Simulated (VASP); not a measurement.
# RuRh (P-6m2) in VASP: a series of runs

The runs below take RuRh through single point, with LDA, PBEsol+D3(BJ).

Everything below comes from runs of VASP 6.6.1. Logs are shortened: lines on timing, memory, paths and dates and some standing lists are left out, and cuts for length are marked.

### 1 The cell of the first run

It takes space group P-6m2 (No. 187, hexagonal). The conventional cell has a = 2.672 Å, b = 2.672 Å, c = 4.259 Å, α = 90.00°, β = 90.00°, γ = 120.00°. Within 3.5 Å of Ru (site symmetry -6m2) lie 6 Rh at 2.63 Å and 6 Ru at 2.67 Å. Rh (site symmetry -6m2) has 6 Ru at 2.63 Å and 6 Rh at 2.67 Å within 3.5 Å.

### 2 Single point, LDA

Contents of INCAR:

```
SYSTEM = RuRh
ALGO = Normal
EDIFF = 1E-7
ENCUT = 520
GGA = CA
ISIF = 2
ISMEAR = -1
LASPH = .TRUE.
LCHARG = .FALSE.
LREAL = .FALSE.
LWAVE = .FALSE.
NBANDS = 22
NELM = 60
PREC = Accurate
SIGMA = 0.1
```

Contents of KPOINTS:

```
k-points
0
G
  12 12 7
  0 0 0
```

Contents of POSCAR:

```
RuRh
1.0
    2.6720927244      0.0000000000      0.0000000000
   -1.3360463622      2.3141001806      0.0000000000
    0.0000000000      0.0000000000      4.2591881738
Ru Rh
1 1
Direct
    0.0000000000      0.0000000000      0.5000000000
    0.6666666667      0.3333333333      0.0000000000
```

Potentials or basis: VASP PAW LDA potentials, release 64 (Ru_pv, Rh_pv).

Command:

```sh
$ cat potpaw_LDA.64/Ru_pv/POTCAR potpaw_LDA.64/Rh_pv/POTCAR > POTCAR
$ mpirun -np 1 vasp_std > vasp.out
```

OUTCAR:

```text
SYSTEM = RuRh
   EDIFF = 1E-7
   ENCUT = 520
   GGA = CA
   ISIF = 2
   ISMEAR = -1
   LASPH = .TRUE.
   LREAL = .FALSE.
   NELM = 60
   PREC = Accurate

 ion  position               nearest neighbor table
   1  0.000  0.000  0.500-   2 2.63   2 2.63   2 2.63   2 2.63   2 2.63   2 2.63
   2  0.667  0.333  0.000-   1 2.63   1 2.63   1 2.63   1 2.63   1 2.63   1 2.63

  LATTYP: Found a hexagonal cell.
 ALAT       =     2.6720927244
 C/A-ratio  =     1.5939522364

  Lattice vectors:

 A1 = (   2.6720927244,   0.0000000000,   0.0000000000)
 A2 = (  -1.3360463622,   2.3141001806,   0.0000000000)
 A3 = (   0.0000000000,   0.0000000000,   4.2591881738)

Analysis of symmetry for initial positions (statically):
=====================================================================
 Subroutine PRICEL returns:
 Original cell was already a primitive cell.

 Routine SETGRP: Setting up the symmetry group for a
 hexagonal supercell.

 Subroutine GETGRP returns: Found 12 space group operations
 (whereof 12 operations were pure point group operations)
 out of a pool of 24 trial point group operations.

The static configuration has the point symmetry D_3h.

Analysis of symmetry for dynamics (positions and initial velocities):
=====================================================================
 Subroutine PRICEL returns:
 Original cell was already a primitive cell.

 Routine SETGRP: Setting up the symmetry group for a
 hexagonal supercell.

 Subroutine GETGRP returns: Found 12 space group operations
 (whereof 12 operations were pure point group operations)
 out of a pool of 24 trial point group operations.

The dynamic configuration has the point symmetry D_3h.

 Subroutine INISYM returns: Found 12 space group operations
 (whereof 12 operations are pure point group operations),
 and found     1 'primitive' translations

----------------------------------------------------------------------------------------

                                     Primitive cell

  volume of cell :      26.3366

  direct lattice vectors                    reciprocal lattice vectors
     2.672092724  0.000000000  0.000000000     0.374238510  0.216066705  0.000000000
    -1.336046362  2.314100181  0.000000000     0.000000000  0.432133409  0.000000000
     0.000000000  0.000000000  4.259188174     0.000000000  0.000000000  0.234786527

  length of vectors
     2.672092724  2.672092724  4.259188174     0.432133409  0.432133409  0.234786527

  position of ions in fractional coordinates (direct lattice)
     0.000000000  0.000000000  0.500000000
     0.666666667  0.333333333  0.000000000

  ion indices of the primitive-cell ions
   primitive index   ion index
                 1           1
                 2           2

----------------------------------------------------------------------------------------

 KPOINTS: k-points

Automatic generation of k-mesh.
 Grid dimensions read from file:
 generate k-points for:   12   12    7

 Generating k-lattice:

  Cartesian coordinates                     Fractional coordinates (reciprocal lattice)
     0.031186543  0.018005559  0.000000000     0.083333333  0.000000000  0.000000000
     0.000000000  0.036011117  0.000000000     0.000000000  0.083333333  0.000000000
     0.000000000  0.000000000  0.033540932     0.000000000  0.000000000  0.142857143

  Length of vectors
     0.036011117  0.036011117  0.033540932

  Shift w.r.t. Gamma in fractional coordinates (k-lattice)
     0.000000000  0.000000000  0.000000000

 Subroutine IBZKPT returns following result:
 ===========================================

 Found     76 irreducible k-points:

 Following reciprocal coordinates:
            Coordinates               Weight
  0.000000  0.000000  0.000000      1.000000
  0.083333  0.000000  0.000000      6.000000
  0.166667 -0.000000  0.000000      6.000000
  0.250000 -0.000000  0.000000      6.000000
  0.333333 -0.000000  0.000000      6.000000
  0.416667 -0.000000  0.000000      6.000000
[... 16 lines left out ...]
  0.250000 -0.000000  0.142857     12.000000
  0.333333 -0.000000  0.142857     12.000000
 [... further k-points ...]
   k-points           NKPTS =     76   k-points in BZ     NKDIM =     76   number of bands    NBANDS=     22
   number of dos      NEDOS =    301   number of ions     NIONS =      2
   total plane-waves  NPLWV =  12800
   dimension x,y,z NGX =    20 NGY =   20 NGZ =   32
   dimension x,y,z NGXF=    40 NGYF=   40 NGZF=   64
   ions per type =               1   1
   NGX,Y,Z   is equivalent  to a cutoff of  12.44, 12.44, 12.49 a.u.
   NGXF,Y,Z  is equivalent  to a cutoff of  24.89, 24.89, 24.98 a.u.
 SYSTEM =  RuRh
   PREC   = accura    normal or accurate (medium, high low for compatibility)
   ISTART =      0    job   : 0-new  1-cont  2-samecut
   ICHARG =      2    charge: 1-file 2-atom 10-const
   ISPIN  =      1    spin polarized calculation?
   LNONCOLLINEAR =      F non collinear calculations
   LSORBIT =      F    spin-orbit coupling
   LASPH  =      T    aspherical Exc in radial PAW
   ENCUT  =  520.0 eV  38.22 Ry    6.18 a.u.   4.97  4.97  7.92*2*pi/ulx,y,z
   NELM   =     60;   NELMIN=  2; NELMDL= -5     # of ELM steps
   EDIFF  = 0.1E-06   stopping-criterion for ELM
   LREAL  =      F    real-space projection
   EDIFFG = 0.1E-05   stopping-criterion for IOM
   NSW    =      0    number of steps for IOM
   IBRION =     -1    ionic relax: 0-MD 1-quasi-New 2-CG
   NFREE  =      0    steps in history (QN), initial steepest desc. (CG)
   ISIF   =      2    stress and relaxation
   ISYM   =      2    0-nonsym 1-usesym 2-fastsym
   POTIM  = 0.5000    time-step for ionic-motion
   TEBEG  =    0.0;   TEEND  =   0.0 temperature during run
   PSTRESS=    0.0 pullay stress
   NELECT =      29.0000    total number of electrons
   NUPDOWN=      -1.0000    fix difference up-down
   EMIN   =  10.00;   EMAX   =-10.00  energy-range for DOS
   EFERMI =   0.00;   METHOD = LEGACY
   ISMEAR =    -1;   SIGMA  =   0.10  broadening in eV -4-tet -1-fermi 0-gaus
   EFERMI_NEDOS =   21; number of points for ismear=-14 and -15
   IALGO  =     38    algorithm
   IMIX   =      4    mixing-type and parameters
     AMIX     =   0.40;   BMIX     =  1.00
     AMIX_MAG =   1.60;   BMIX_MAG =  1.00
  volume/ion in A,a.u.               =      13.17        88.86
  Fermi-wavevector in a.u.,A,eV,Ry     =   1.690521  3.194622 38.883579  2.857862
  Thomas-Fermi vector in A             =   2.772453
   LORBIT       =      0    0 simple, 1 ext, 2 COOP (PROOUT), +10 PAW based schemes
   GGA     = CA    functional components
   LHFCALC =     F    Hartree Fock is set to
   AEXX    =    0.0000 exact exchange contribution
   IVDW    =     0    specifies the selected vdW correction
   LEPSILON=     F    determine dielectric tensor
   LRPA    =     F    only Hartree local field effects (RPA)
 non-spin polarized calculation
  energy-cutoff  :      520.00
  volume of cell :       26.34
 maximum number of plane-waves:       732
 NGX is ok and might be reduce to    20
   NGX =  9   NGY =  9   NGZ = 15

 number of electron      28.9999997 magnetization

 Free energy of the ion-electron system (eV)
  ---------------------------------------------------
  ext. energy  EPLUGINS =         0.00000000
  ---------------------------------------------------
  free energy    TOTEN  =       -19.36601371 eV

  energy without entropy =      -19.29523402  energy(sigma->0) =      -19.33062386

 E-fermi :  13.0965     XC(G=0): -14.5987

 val. band max:       13.0799558214   @ k =   0.1667  -0.0000   0.4286
 cond. band min:      13.1025775920   @ k =   0.2500   0.2500   0.2857
 fundamental gap:      0.0226217706
 Fermi energy:        13.0965382870

 k-point     1 :       0.0000    0.0000    0.0000
  band No.  band energies     occupation
      1     -33.9601      2.00000
      2     -33.4485      2.00000
      3     -33.4485      2.00000
      4     -29.9268      2.00000
      5     -29.4642      2.00000
      6     -29.4642      2.00000
[... 14 lines left out ...]
     21      28.2791      0.00000
     22      30.7904      0.00000

 k-point     2 :       0.0833    0.0000    0.0000
  band No.  band energies     occupation
      1     -33.9507      2.00000
      2     -33.4905      2.00000
      3     -33.4586      2.00000
      4     -29.9236      2.00000
      5     -29.5234      2.00000
      6     -29.4777      2.00000
[... 14 lines left out ...]
     21      28.6996      0.00000
     22      31.0874      0.00000

 k-point     3 :       0.1667   -0.0000    0.0000
  band No.  band energies     occupation
      1     -33.9249      2.00000
      2     -33.6045      2.00000
      3     -33.4861      2.00000
      4     -29.9147      2.00000
      5     -29.6832      2.00000
      6     -29.5143      2.00000
[... 14 lines left out ...]
     21      29.1440      0.00000
     22      31.4921      0.00000

 k-point     4 :       0.2500   -0.0000    0.0000
  band No.  band energies     occupation
      1     -33.8895      2.00000
      2     -33.7581      2.00000
      3     -33.5235      2.00000
      4     -29.9026      2.00000
      5     -29.8972      2.00000
      6     -29.5641      2.00000
[... 14 lines left out ...]
     21      27.1128      0.00000
     22      30.1094      0.00000

 k-point     5 :       0.3333   -0.0000    0.0000
  band No.  band energies     occupation
      1     -33.9095      2.00000
      2     -33.8539      2.00000
      3     -33.5607      2.00000
      4     -30.1064      2.00000
      5     -29.8905      2.00000
      6     -29.6135      2.00000
[... 417 lines left out ...]
 k-point    22 :       0.1667   -0.0000    0.1429
  band No.  band energies     occupation
      1     -33.9170      2.00000
      2     -33.6051      2.00000
      3     -33.4858      2.00000
      4     -29.9267      2.00000
      5     -29.6817      2.00000
      6     -29.5149      2.00000
[... 14 lines left out ...]
     21      28.9946      0.00000
     22      31.0938      0.00000

 k-point    23 :       0.2500   -0.0000    0.1429
  band No.  band energies     occupation
      1     -33.8855      2.00000
      2     -33.7592      2.00000
      3     -33.5231      2.00000
      4     -29.9162      2.00000
      5     -29.8876      2.00000
      6     -29.5648      2.00000
[... 14 lines left out ...]
     21      27.2925      0.00000
     22      30.0882      0.00000

 k-point    24 :       0.3333   -0.0000    0.1429
  band No.  band energies     occupation
      1     -33.9131      2.00000
      2     -33.8518      2.00000
      3     -33.5602      2.00000
      4     -30.1033      2.00000
      5     -29.8913      2.00000
      6     -29.6144      2.00000
[... 14 lines left out ...]
     21      24.8258      0.00000
     22      28.6765      0.00000

 [... further k-points ...]
[... 5 lines left out ...]
  --------------------------------------------------------------------------------------
  -------------------------------------------------------------------------------------
  Total        0.1514075      0.1514075      0.1617065      0.0000000     -0.0000000      0.0000000
  in kB        9.2108029      9.2108029      9.8373384      0.0000000     -0.0000000      0.0000000
  external PRESSURE =       9.4196481 kB  Pullay stress =       0.0000000 kB

 VOLUME and BASIS-vectors are now :
 -----------------------------------------------------------------------------
  energy-cutoff  :      520.00
  volume of cell :       26.34
      direct lattice vectors                 reciprocal lattice vectors
     2.672092724  0.000000000  0.000000000     0.374238510  0.216066705  0.000000000
    -1.336046362  2.314100181  0.000000000     0.000000000  0.432133409  0.000000000
     0.000000000  0.000000000  4.259188174     0.000000000  0.000000000  0.234786527

 POSITION                                       TOTAL-FORCE (eV/Angst)
 -----------------------------------------------------------------------------------
      0.00000      0.00000      2.12959         0.000000      0.000000      0.000000
      1.33605      0.77137      0.00000        -0.000000      0.000000      0.000000
 -----------------------------------------------------------------------------------
    total drift:                               -0.000000      0.000000      0.000000

  FREE ENERGIE OF THE ION-ELECTRON SYSTEM (eV)
  ---------------------------------------------------
  free  energy   TOTEN  =       -19.3660137103 eV

  energy  without entropy=      -19.2952340168  energy(sigma->0) =      -19.33062386
```

It took 59 s on 1 thread of Intel Xeon 8259CL, shared host; peak memory 0.16 GiB.

What came out:

* Free energy: -19.3660 eV
* Pressure: 0.9 GPa
* Band gap on the k mesh: zero (an odd number of electrons rules out a gap without spin polarisation)

### 3 Single point, PBEsol+D3(BJ)

This run uses another cell than the first one, of 13.12 Å³/atom.

Contents of INCAR:

```
SYSTEM = RuRh
ALGO     = Normal         ! electronic algorithm
EDIFF    = 1E-6           ! SCF threshold, eV
ENCUT    = 520            ! plane-wave cutoff, eV
GGA      = PS             ! functional
ISIF     = 2              ! what is computed and relaxed
ISMEAR   = -1             ! smearing method
IVDW     = 12             ! dispersion correction
LASPH    = .TRUE.         ! aspherical terms in the spheres
LCHARG   = .FALSE.        ! write CHGCAR
LREAL    = .FALSE.        ! projectors in reciprocal space
LWAVE    = .FALSE.        ! write WAVECAR
NBANDS   = 22             ! bands
NELM     = 80             ! most SCF steps
PREC     = Accurate       ! precision mode
SIGMA    = 0.1            ! smearing width, eV
```

KPOINTS is that of step 2.

Contents of POSCAR:

```
RuRh
1.0
    2.6680767039      0.0000000000      0.0000000000
   -1.3340383520      2.3106222049      0.0000000000
    0.0000000000      0.0000000000      4.2565771969
Ru Rh
1 1
Direct
    0.0000000000      0.0000000000      0.5000000000
    0.6666666667      0.3333333333      0.0000000000
```

Potentials or basis: VASP PAW PBE potentials, release 64 (Ru_pv, Rh_pv).

Command:

```sh
$ cat potpaw_PBE.64/Ru_pv/POTCAR potpaw_PBE.64/Rh_pv/POTCAR > POTCAR
$ mpirun -np 1 vasp_std > vasp.out
```

OUTCAR:

```text
SYSTEM = RuRh
   EDIFF = 1E-6
   ENCUT = 520
   GGA = PS
   ISIF = 2
   ISMEAR = -1
   IVDW = 12
   LASPH = .TRUE.
   LREAL = .FALSE.
   NELM = 80
   PREC = Accurate
 IVDW          = 12

 ion  position               nearest neighbor table
   1  0.000  0.000  0.500-   2 2.63   2 2.63   2 2.63   2 2.63   2 2.63   2 2.63
   2  0.667  0.333  0.000-   1 2.63   1 2.63   1 2.63   1 2.63   1 2.63   1 2.63

  LATTYP: Found a hexagonal cell.
 ALAT       =     2.6680767039
 C/A-ratio  =     1.5953728732

  Lattice vectors:

 A1 = (   2.6680767039,   0.0000000000,   0.0000000000)
 A2 = (  -1.3340383520,   2.3106222049,   0.0000000000)
 A3 = (   0.0000000000,   0.0000000000,   4.2565771969)

Analysis of symmetry for initial positions (statically):
=====================================================================
 Subroutine PRICEL returns:
 Original cell was already a primitive cell.

 Routine SETGRP: Setting up the symmetry group for a
 hexagonal supercell.

 Subroutine GETGRP returns: Found 12 space group operations
 (whereof 12 operations were pure point group operations)
 out of a pool of 24 trial point group operations.

The static configuration has the point symmetry D_3h.

[... 156 lines left out ...]
  free energy    TOTEN  =       -18.28072569 eV

  energy without entropy =      -18.21030273  energy(sigma->0) =      -18.24551421

 E-fermi :  13.1853     XC(G=0): -14.5080

 val. band max:       13.1667071608   @ k =   0.1667   0.0000   0.4286
 cond. band min:      13.1917631178   @ k =   0.2500   0.2500   0.2857
 fundamental gap:      0.0250559569
 Fermi energy:        13.1852798928

 k-point     1 :       0.0000    0.0000    0.0000
  band No.  band energies     occupation
      1     -34.0445      2.00000
      2     -33.5369      2.00000
      3     -33.5369      2.00000
      4     -29.9941      2.00000
      5     -29.5284      2.00000
      6     -29.5284      2.00000
[... 589 lines left out ...]
     21      24.9323      0.00000
     22      28.8638      0.00000

 [... further k-points ...]

------------------------ aborting loop because EDIFF is reached ----------------------------------------

 Edisp (eV)   -1.25129

 E8    (eV) :    -0.8472

  FORCE on cell =-STRESS in cart. coord.  units (eV):
  Direction    XX          YY          ZZ          XY          YZ          ZX
  --------------------------------------------------------------------------------------
  -------------------------------------------------------------------------------------
  Total      -0.01149    -0.01149    -0.00088     0.00000     0.00000     0.00000
  in kB      -0.70139    -0.70139    -0.05364     0.00000     0.00000     0.00000
  external pressure =       -0.49 kB  Pullay stress =        0.00 kB

 VOLUME and BASIS-vectors are now :
 -----------------------------------------------------------------------------
  energy-cutoff  :      520.00
  volume of cell :       26.24
      direct lattice vectors                 reciprocal lattice vectors
     2.668076704  0.000000000  0.000000000     0.374801818  0.216391931  0.000000000
    -1.334038352  2.310622205  0.000000000     0.000000000  0.432783861  0.000000000
     0.000000000  0.000000000  4.256577197     0.000000000  0.000000000  0.234930545

 POSITION                                       TOTAL-FORCE (eV/Angst)
 -----------------------------------------------------------------------------------
      0.00000      0.00000      2.12829        -0.000000     -0.000000      0.000000
      1.33404      0.77021      0.00000         0.000000      0.000000      0.000000
 -----------------------------------------------------------------------------------
    total drift:                               -0.000000      0.000000      0.000000

  FREE ENERGIE OF THE ION-ELECTRON SYSTEM (eV)
  ---------------------------------------------------
  free  energy   TOTEN  =       -19.5320116200 eV

  energy  without entropy=      -19.4615886543  energy(sigma->0) =      -19.49680014
```

OSZICAR:

```text
N       E                     dE             d eps       ncg     rms          rms(c)
DAV:   1     0.304860856758E+03    0.30486E+03   -0.17808E+04  3360   0.148E+03
DAV:   2    -0.133050818721E+02   -0.31817E+03   -0.30742E+03  3458   0.456E+02
DAV:   3    -0.196457199981E+02   -0.63406E+01   -0.63131E+01  4028   0.730E+01
DAV:   4    -0.196877245524E+02   -0.42005E-01   -0.41931E-01  3900   0.592E+00
DAV:   5    -0.196882498963E+02   -0.52534E-03   -0.52456E-03  3740   0.648E-01    0.193E+01
DAV:   6    -0.183942959668E+02    0.12940E+01   -0.31628E+00  3674   0.174E+01    0.604E+00
DAV:   7    -0.186099307864E+02   -0.21563E+00   -0.25254E+00  3842   0.111E+01    0.519E+00
DAV:   8    -0.182873440624E+02    0.32259E+00   -0.15291E+00  3812   0.908E+00    0.153E+00
DAV:   9    -0.182807043495E+02    0.66397E-02   -0.16257E-02  3674   0.130E+00    0.709E-02
DAV:  10    -0.182807166242E+02   -0.12275E-04   -0.19352E-04  4000   0.125E-01    0.306E-02
DAV:  11    -0.182807248695E+02   -0.82453E-05   -0.86929E-06  3776   0.295E-02    0.893E-03
DAV:  12    -0.182807260710E+02   -0.12016E-05   -0.96350E-07  2446   0.108E-02    0.238E-03
DAV:  13    -0.182807256944E+02    0.37660E-06   -0.12943E-07  2074   0.318E-03
   1 F= -.19532012E+02 E0= -.19496800E+02  d E =-.704230E-01
```

It took 58 s on 1 thread of Intel Xeon 8259CL, shared host; peak memory 0.18 GiB.

Results:

```yaml
Free_energy: -19.5320 eV
Pressure: 0.0 GPa
Band_gap_on_the_k_mesh: zero (an odd number of electrons rules out a gap without spin polarisation)
Dispersion_energy_per_atom: -0.626 eV
```

Levels at points of the mesh, in eV from the Fermi level:
```csv
k point,band 10,band 11,band 12,band 13,band 14,band 15,band 16,band 17,band 18,band 19
"(0.00, 0.00, 0.00)",-3.29,-3.11,-2.36,-2.36,-2.04,-2.04,0.64,0.64,0.80,9.77
"(0.50, 0.00, 0.00)",-3.59,-2.71,-2.39,-2.08,0.40,1.25,1.70,3.49,5.76,10.14
```

Caveat: the PAW data sets were made with another functional, which shifts forces and pressure a little.
